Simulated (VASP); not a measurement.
# YAlSi (Cmcm) in VASP: single point with PBE+D3(BJ)

Aim: the single point of YAlSi with PBE+D3(BJ).

All numbers are computed with VASP 6.6.1; they aren't measurements. Logs are shortened: lines on timing, memory, paths and dates and some standing lists are left out, and cuts for length are marked.

## 1. The cell of the first run

The structure is orthorhombic, space group Cmcm (No. 63). Conventional cell: a = 3.959 Å, b = 10.190 Å, c = 5.652 Å, α = 90.00°, β = 90.00°, γ = 90.00°. Around Y (site symmetry m2m) lie 5 Si at 2.88 to 3.00 Å and 4 Al at 3.14 Å. Around Al (site symmetry 2/m) lie 4 Si at 2.63 Å and 2 Al at 2.83 Å. Si (site symmetry m2m) is surrounded by 4 Al at 2.63 Å and 5 Y at 2.88 to 3.00 Å.

## 2. Single point, PBE+D3(BJ) (relaxed again under DFT PBE+D3(BJ), scalar-relativistic, plane waves, PAW)

Contents of INCAR:

```
  ALGO = Fast
  EDIFF = 1E-7
  ENCUT = 520
  GGA = PE
  ISIF = 2
  ISMEAR = 0
  IVDW = 12
  LASPH = T
  LCHARG = F
  LREAL = F
  LWAVE = F
  NBANDS = 27
  NELM = 100
  PREC = Accurate
  SIGMA = 0.1
```

Contents of KPOINTS:

```
k-points
0
Gamma
  10 10 6
```

Contents of POSCAR:

```
YAlSi
1.0
    1.9796296272     -5.0951346701      0.0000000000
    1.9796296272      5.0951346701      0.0000000000
    0.0000000000      0.0000000000      5.6519843853
Y Al Si
2 2 2
Direct
    0.6955870668      0.3044129332      0.7500000000
    0.3044129332      0.6955870668      0.2500000000
    0.0000000000      0.0000000000      0.5000000000
    0.0000000000      0.0000000000      0.0000000000
    0.4013712764      0.5986287236      0.7500000000
    0.5986287236      0.4013712764      0.2500000000
```

Potentials or basis: VASP PAW PBE potentials, release 64 (Y_sv, Al, Si).

Run with:

```sh
$ cat potpaw_PBE.64/Y_sv/POTCAR potpaw_PBE.64/Al/POTCAR potpaw_PBE.64/Si/POTCAR > POTCAR
$ mpirun -np 1 vasp_std > vasp.out
```

OUTCAR:

```text
EDIFF = 1E-7
   ENCUT = 520
   GGA = PE
   ISIF = 2
   ISMEAR = 0
   IVDW = 12
   LASPH = T
   LREAL = F
   NELM = 100
   PREC = Accurate
 IVDW          = 12

 ion  position               nearest neighbor table
   1  0.696  0.304  0.750-   5 2.88   5 2.88   6 2.99   6 2.99   5 3.00   3 3.14   4 3.14   3 3.14
                             4 3.14   3 3.41   4 3.41   2 3.62   2 3.62   2 3.62   2 3.62
   2  0.304  0.696  0.250-   6 2.88   6 2.88   5 2.99   5 2.99   6 3.00   4 3.14   3 3.14   4 3.14
                             3 3.14   3 3.41   4 3.41   1 3.62   1 3.62   1 3.62   1 3.62
   3  0.000  0.000  0.500-   6 2.63   5 2.63   6 2.63   5 2.63   4 2.83   4 2.83   1 3.14   2 3.14
                             2 3.14   1 3.14   1 3.41   2 3.41
   4  0.000  0.000  0.000-   6 2.63   5 2.63   6 2.63   5 2.63   3 2.83   3 2.83   1 3.14   2 3.14
                             2 3.14   1 3.14   1 3.41   2 3.41
   5  0.401  0.599  0.750-   3 2.63   4 2.63   3 2.63   4 2.63   1 2.88   1 2.88   2 2.99   2 2.99
                             1 3.00
   6  0.599  0.401  0.250-   3 2.63   4 2.63   3 2.63   4 2.63   2 2.88   2 2.88   1 2.99   1 2.99
                             2 3.00

  LATTYP: Found a base centered orthorhombic cell.
 ALAT       =     3.9592592544
 B/A-ratio  =     2.5737817823
 C/A-ratio  =     1.4275358147

  Lattice vectors:

 A1 = (   1.9796296272,  -5.0951346701,   0.0000000000)
 A2 = (   1.9796296272,   5.0951346701,   0.0000000000)
 A3 = (   0.0000000000,   0.0000000000,   5.6519843853)

Analysis of symmetry for initial positions (statically):
=====================================================================
 Subroutine PRICEL returns:
 Original cell was already a primitive cell.

 Routine SETGRP: Setting up the symmetry group for a
 base centered orthorhombic supercell.

 Subroutine GETGRP returns: Found  8 space group operations
 (whereof  4 operations were pure point group operations)
 out of a pool of  8 trial point group operations.

The static configuration has the point symmetry C_2h.
 The point group associated with its full space group is D_2h.

Analysis of symmetry for dynamics (positions and initial velocities):
=====================================================================
 Subroutine PRICEL returns:
 Original cell was already a primitive cell.

 Routine SETGRP: Setting up the symmetry group for a
 base centered orthorhombic supercell.

 Subroutine GETGRP returns: Found  8 space group operations
 (whereof  4 operations were pure point group operations)
 out of a pool of  8 trial point group operations.

The dynamic configuration has the point symmetry C_2h.
 The point group associated with its full space group is D_2h.

 Subroutine INISYM returns: Found  8 space group operations
 (whereof  4 operations are pure point group operations),
 and found     1 'primitive' translations

----------------------------------------------------------------------------------------

                                     Primitive cell

  volume of cell :     114.0172

  direct lattice vectors                    reciprocal lattice vectors
     1.979629627 -5.095134670  0.000000000     0.252572498 -0.098132833  0.000000000
     1.979629627  5.095134670  0.000000000     0.252572498  0.098132833  0.000000000
     0.000000000  0.000000000  5.651984385     0.000000000  0.000000000  0.176929010

  length of vectors
     5.466198932  5.466198932  5.651984385     0.270966639  0.270966639  0.176929010

  position of ions in fractional coordinates (direct lattice)
     0.695587067  0.304412933  0.750000000
     0.304412933  0.695587067  0.250000000
     0.000000000  0.000000000  0.500000000
     0.000000000  0.000000000  0.000000000
     0.401371276  0.598628724  0.750000000
     0.598628724  0.401371276  0.250000000

  ion indices of the primitive-cell ions
   primitive index   ion index
                 1           1
                 2           2
                 3           3
                 4           4
                 5           5
                 6           6

----------------------------------------------------------------------------------------

 KPOINTS: k-points

Automatic generation of k-mesh.
 Grid dimensions read from file:
 generate k-points for:   10   10    6

 Generating k-lattice:

  Cartesian coordinates                     Fractional coordinates (reciprocal lattice)
     0.025257250 -0.009813283  0.000000000     0.100000000  0.000000000  0.000000000
     0.025257250  0.009813283  0.000000000     0.000000000  0.100000000  0.000000000
     0.000000000  0.000000000  0.029488168     0.000000000  0.000000000  0.166666667

  Length of vectors
     0.027096664  0.027096664  0.029488168

  Shift w.r.t. Gamma in fractional coordinates (k-lattice)
     0.000000000  0.000000000  0.000000000

 Subroutine IBZKPT returns following result:
 ===========================================

 Found    124 irreducible k-points:

 Following reciprocal coordinates:
            Coordinates               Weight
  0.000000  0.000000  0.000000      1.000000
  0.100000  0.000000  0.000000      4.000000
  0.200000  0.000000  0.000000      4.000000
  0.300000  0.000000  0.000000      4.000000
  0.400000  0.000000  0.000000      4.000000
  0.500000  0.000000  0.000000      2.000000
[... 16 lines left out ...]
  0.300000  0.300000  0.000000      2.000000
  0.400000  0.300000  0.000000      4.000000
 [... further k-points ...]
   k-points           NKPTS =    124   k-points in BZ     NKDIM =    124   number of bands    NBANDS=     27
   number of dos      NEDOS =    301   number of ions     NIONS =      6
   total plane-waves  NPLWV =  74088
   dimension x,y,z NGX =    42 NGY =   42 NGZ =   42
   dimension x,y,z NGXF=    84 NGYF=   84 NGZF=   84
   ions per type =               2   2   2
   NGX,Y,Z   is equivalent  to a cutoff of  12.77, 12.77, 12.35 a.u.
   NGXF,Y,Z  is equivalent  to a cutoff of  25.55, 25.55, 24.71 a.u.
 SYSTEM =  unknown system
   PREC   = accura    normal or accurate (medium, high low for compatibility)
   ISTART =      0    job   : 0-new  1-cont  2-samecut
   ICHARG =      2    charge: 1-file 2-atom 10-const
   ISPIN  =      1    spin polarized calculation?
   LNONCOLLINEAR =      F non collinear calculations
   LSORBIT =      F    spin-orbit coupling
   LASPH  =      T    aspherical Exc in radial PAW
   ENCUT  =  520.0 eV  38.22 Ry    6.18 a.u.  10.16 10.16 10.51*2*pi/ulx,y,z
   NELM   =    100;   NELMIN=  2; NELMDL= -5     # of ELM steps
   EDIFF  = 0.1E-06   stopping-criterion for ELM
   LREAL  =      F    real-space projection
   EDIFFG = 0.1E-05   stopping-criterion for IOM
   NSW    =      0    number of steps for IOM
   IBRION =     -1    ionic relax: 0-MD 1-quasi-New 2-CG
   NFREE  =      0    steps in history (QN), initial steepest desc. (CG)
   ISIF   =      2    stress and relaxation
   ISYM   =      2    0-nonsym 1-usesym 2-fastsym
   POTIM  = 0.5000    time-step for ionic-motion
   TEBEG  =    0.0;   TEEND  =   0.0 temperature during run
   PSTRESS=    0.0 pullay stress
   NELECT =      36.0000    total number of electrons
   NUPDOWN=      -1.0000    fix difference up-down
   EMIN   =  10.00;   EMAX   =-10.00  energy-range for DOS
   EFERMI =   0.00;   METHOD = LEGACY
   ISMEAR =     0;   SIGMA  =   0.10  broadening in eV -4-tet -1-fermi 0-gaus
   EFERMI_NEDOS =   21; number of points for ismear=-14 and -15
   IALGO  =     68    algorithm
   IMIX   =      4    mixing-type and parameters
     AMIX     =   0.40;   BMIX     =  1.00
     AMIX_MAG =   1.60;   BMIX_MAG =  1.00
  volume/ion in A,a.u.               =      19.00       128.24
  Fermi-wavevector in a.u.,A,eV,Ry     =   1.114771  2.106611 16.908141  1.242713
  Thomas-Fermi vector in A             =   2.251369
   LORBIT       =      0    0 simple, 1 ext, 2 COOP (PROOUT), +10 PAW based schemes
   GGA     = PE    functional components
   LHFCALC =     F    Hartree Fock is set to
   AEXX    =    0.0000 exact exchange contribution
   IVDW    =    12    specifies the selected vdW correction
   LEPSILON=     F    determine dielectric tensor
   LRPA    =     F    only Hartree local field effects (RPA)
 non-spin polarized calculation
 RMM-DIIS sequential band-by-band and
 Gauss-broadening in eV      SIGMA  =   0.10
  energy-cutoff  :      520.00
  volume of cell :      114.02
 maximum number of plane-waves:      3095
 NGX is ok and might be reduce to    42
   NGX = 21   NGY = 21   NGZ = 21

 number of electron      36.0000001 magnetization

 Free energy of the ion-electron system (eV)
  ---------------------------------------------------
  ext. energy  EPLUGINS =         0.00000000
  ---------------------------------------------------
  free energy    TOTEN  =       -35.00789780 eV

  energy without entropy =      -34.99793872  energy(sigma->0) =      -35.00291826

 E-fermi :   6.5803     XC(G=0): -10.5030

 val. band max:        6.5794375474   @ k =   0.2000   0.0000   0.1667
 cond. band min:       6.5807783814   @ k =   0.5000   0.5000   0.3333
 fundamental gap:      0.0013408340
 Fermi energy:         6.5802923794

 k-point     1 :       0.0000    0.0000    0.0000
  band No.  band energies     occupation
      1     -35.5531      2.00000
      2     -35.5118      2.00000
      3     -15.7838      2.00000
      4     -15.6709      2.00000
      5     -15.6665      2.00000
      6     -15.5797      2.00000
[... 19 lines left out ...]
     26      10.8895      0.00000
     27      11.2740      0.00000

 k-point     2 :       0.1000    0.0000    0.0000
  band No.  band energies     occupation
      1     -35.5514      2.00000
      2     -35.5122      2.00000
      3     -15.7742      2.00000
      4     -15.6737      2.00000
      5     -15.6654      2.00000
      6     -15.5872      2.00000
[... 19 lines left out ...]
     26      10.9341      0.00000
     27      11.1570      0.00000

 k-point     3 :       0.2000    0.0000    0.0000
  band No.  band energies     occupation
      1     -35.5468      2.00000
      2     -35.5134      2.00000
      3     -15.7467      2.00000
      4     -15.6813      2.00000
      5     -15.6674      2.00000
      6     -15.6026      2.00000
[... 19 lines left out ...]
     26      10.6504      0.00000
     27      11.6465      0.00000

 k-point     4 :       0.3000    0.0000    0.0000
  band No.  band energies     occupation
      1     -35.5402      2.00000
      2     -35.5159      2.00000
      3     -15.7049      2.00000
      4     -15.6961      2.00000
      5     -15.6768      2.00000
      6     -15.6116      2.00000
[... 19 lines left out ...]
     26      10.9337      0.00000
     27      11.5464      0.00000

 k-point     5 :       0.4000    0.0000    0.0000
  band No.  band energies     occupation
      1     -35.5327      2.00000
      2     -35.5200      2.00000
      3     -15.7099      2.00000
      4     -15.6941      2.00000
      5     -15.6541      2.00000
      6     -15.6120      2.00000
[... 19 lines left out ...]
     26      11.1644      0.00000
     27      11.7556      0.00000

 k-point     6 :       0.5000    0.0000    0.0000
  band No.  band energies     occupation
      1     -35.5259      2.00000
      2     -35.5255      2.00000
      3     -15.7103      2.00000
      4     -15.7087      2.00000
      5     -15.6103      2.00000
      6     -15.6033      2.00000
[... 444 lines left out ...]
      1     -35.5511      2.00000
      2     -35.5123      2.00000
      3     -15.7700      2.00000
      4     -15.6945      2.00000
      5     -15.6622      2.00000
      6     -15.5889      2.00000
[... 19 lines left out ...]
     26      10.4689      0.00000
     27      11.1267      0.00000

 k-point    22 :      -0.2000    0.2000    0.0000
  band No.  band energies     occupation
      1     -35.5529      2.00000
      2     -35.5119      2.00000
      3     -15.7806      2.00000
      4     -15.6894      2.00000
      5     -15.6616      2.00000
      6     -15.5806      2.00000
[... 19 lines left out ...]
     26      10.6602      0.00000
     27      10.8491      0.00000

 k-point    23 :       0.3000    0.3000    0.0000
  band No.  band energies     occupation
      1     -35.5324      2.00000
      2     -35.5202      2.00000
      3     -15.7188      2.00000
      4     -15.6891      2.00000
      5     -15.6491      2.00000
      6     -15.6206      2.00000
[... 19 lines left out ...]
     26      11.2811      0.00000
     27      11.9117      0.00000

 k-point    24 :       0.4000    0.3000    0.0000
  band No.  band energies     occupation
      1     -35.5397      2.00000
      2     -35.5162      2.00000
      3     -15.7123      2.00000
      4     -15.6987      2.00000
      5     -15.6728      2.00000
      6     -15.6218      2.00000
[... 19 lines left out ...]
     26      11.3537      0.00000
     27      11.9551      0.00000

 [... further k-points ...]

------------------------ aborting loop because EDIFF is reached ----------------------------------------

 Edisp (eV)   -2.35612

 E8    (eV) :    -1.1079

  FORCE on cell =-STRESS in cart. coord.  units (eV):
  Direction    XX          YY          ZZ          XY          YZ          ZX
  --------------------------------------------------------------------------------------
  -------------------------------------------------------------------------------------
  Total      -0.05157    -0.06991    -0.06174     0.00000    -0.00000     0.00000
  in kB      -0.72463    -0.98237    -0.86763     0.00000    -0.00000     0.00000
  external pressure =       -0.86 kB  Pullay stress =        0.00 kB

 VOLUME and BASIS-vectors are now :
 -----------------------------------------------------------------------------
  energy-cutoff  :      520.00
  volume of cell :      114.02
      direct lattice vectors                 reciprocal lattice vectors
     1.979629627 -5.095134670  0.000000000     0.252572498 -0.098132833  0.000000000
     1.979629627  5.095134670  0.000000000     0.252572498  0.098132833  0.000000000
     0.000000000  0.000000000  5.651984385     0.000000000  0.000000000  0.176929010

 POSITION                                       TOTAL-FORCE (eV/Angst)
 -----------------------------------------------------------------------------------
      1.97963     -1.99308      4.23899        -0.000000      0.000518     -0.000000
      1.97963      1.99308      1.41300        -0.000000     -0.000518     -0.000000
      0.00000      0.00000      2.82599         0.000000      0.000000      0.000000
      0.00000      0.00000      0.00000        -0.000000      0.000000      0.000000
      1.97963      1.00505      4.23899        -0.000000     -0.000382      0.000000
      1.97963     -1.00505      1.41300        -0.000000      0.000382      0.000000
 -----------------------------------------------------------------------------------
    total drift:                               -0.000000      0.000000      0.000000

  FREE ENERGIE OF THE ION-ELECTRON SYSTEM (eV)
  ---------------------------------------------------
  free  energy   TOTEN  =       -37.3640173732 eV

  energy  without entropy=      -37.3540582973  energy(sigma->0) =      -37.35903784
```

Wall time 14 min (1 thread of Intel Xeon Platinum 8488C (Sapphire Rapids), shared host); peak memory 0.56 GiB.

What came out:

* Free energy: -37.3640 eV
* Pressure: -0.1 GPa
* Band gap on the k mesh: none (metal or under the smearing width)
* Dispersion energy per atom: -0.393 eV

Levels at points of the mesh, in eV from the Fermi level:
```tsv
k point	band 16	band 17	band 18	band 19	band 20	band 21
(0.00, 0.00, 0.00)	-1.81	-1.18	-0.74	0.92	1.16	1.87
(0.50, 0.00, 0.00)	-2.01	-1.78	-1.04	-0.18	0.93	2.49
(0.50, 0.50, 0.00)	-1.30	-0.38	0.40	0.76	1.62	2.25
(0.00, 0.00, 0.50)	-2.16	-0.94	-0.94	1.14	1.14	1.58
(0.50, 0.00, 0.50)	-2.01	-1.05	-1.05	1.08	1.08	2.07
(0.50, 0.50, 0.50)	-1.57	-0.52	-0.52	1.16	1.16	1.27
```

Caveat: pairwise dispersion overbinds metals, which lowers pressure and volume.
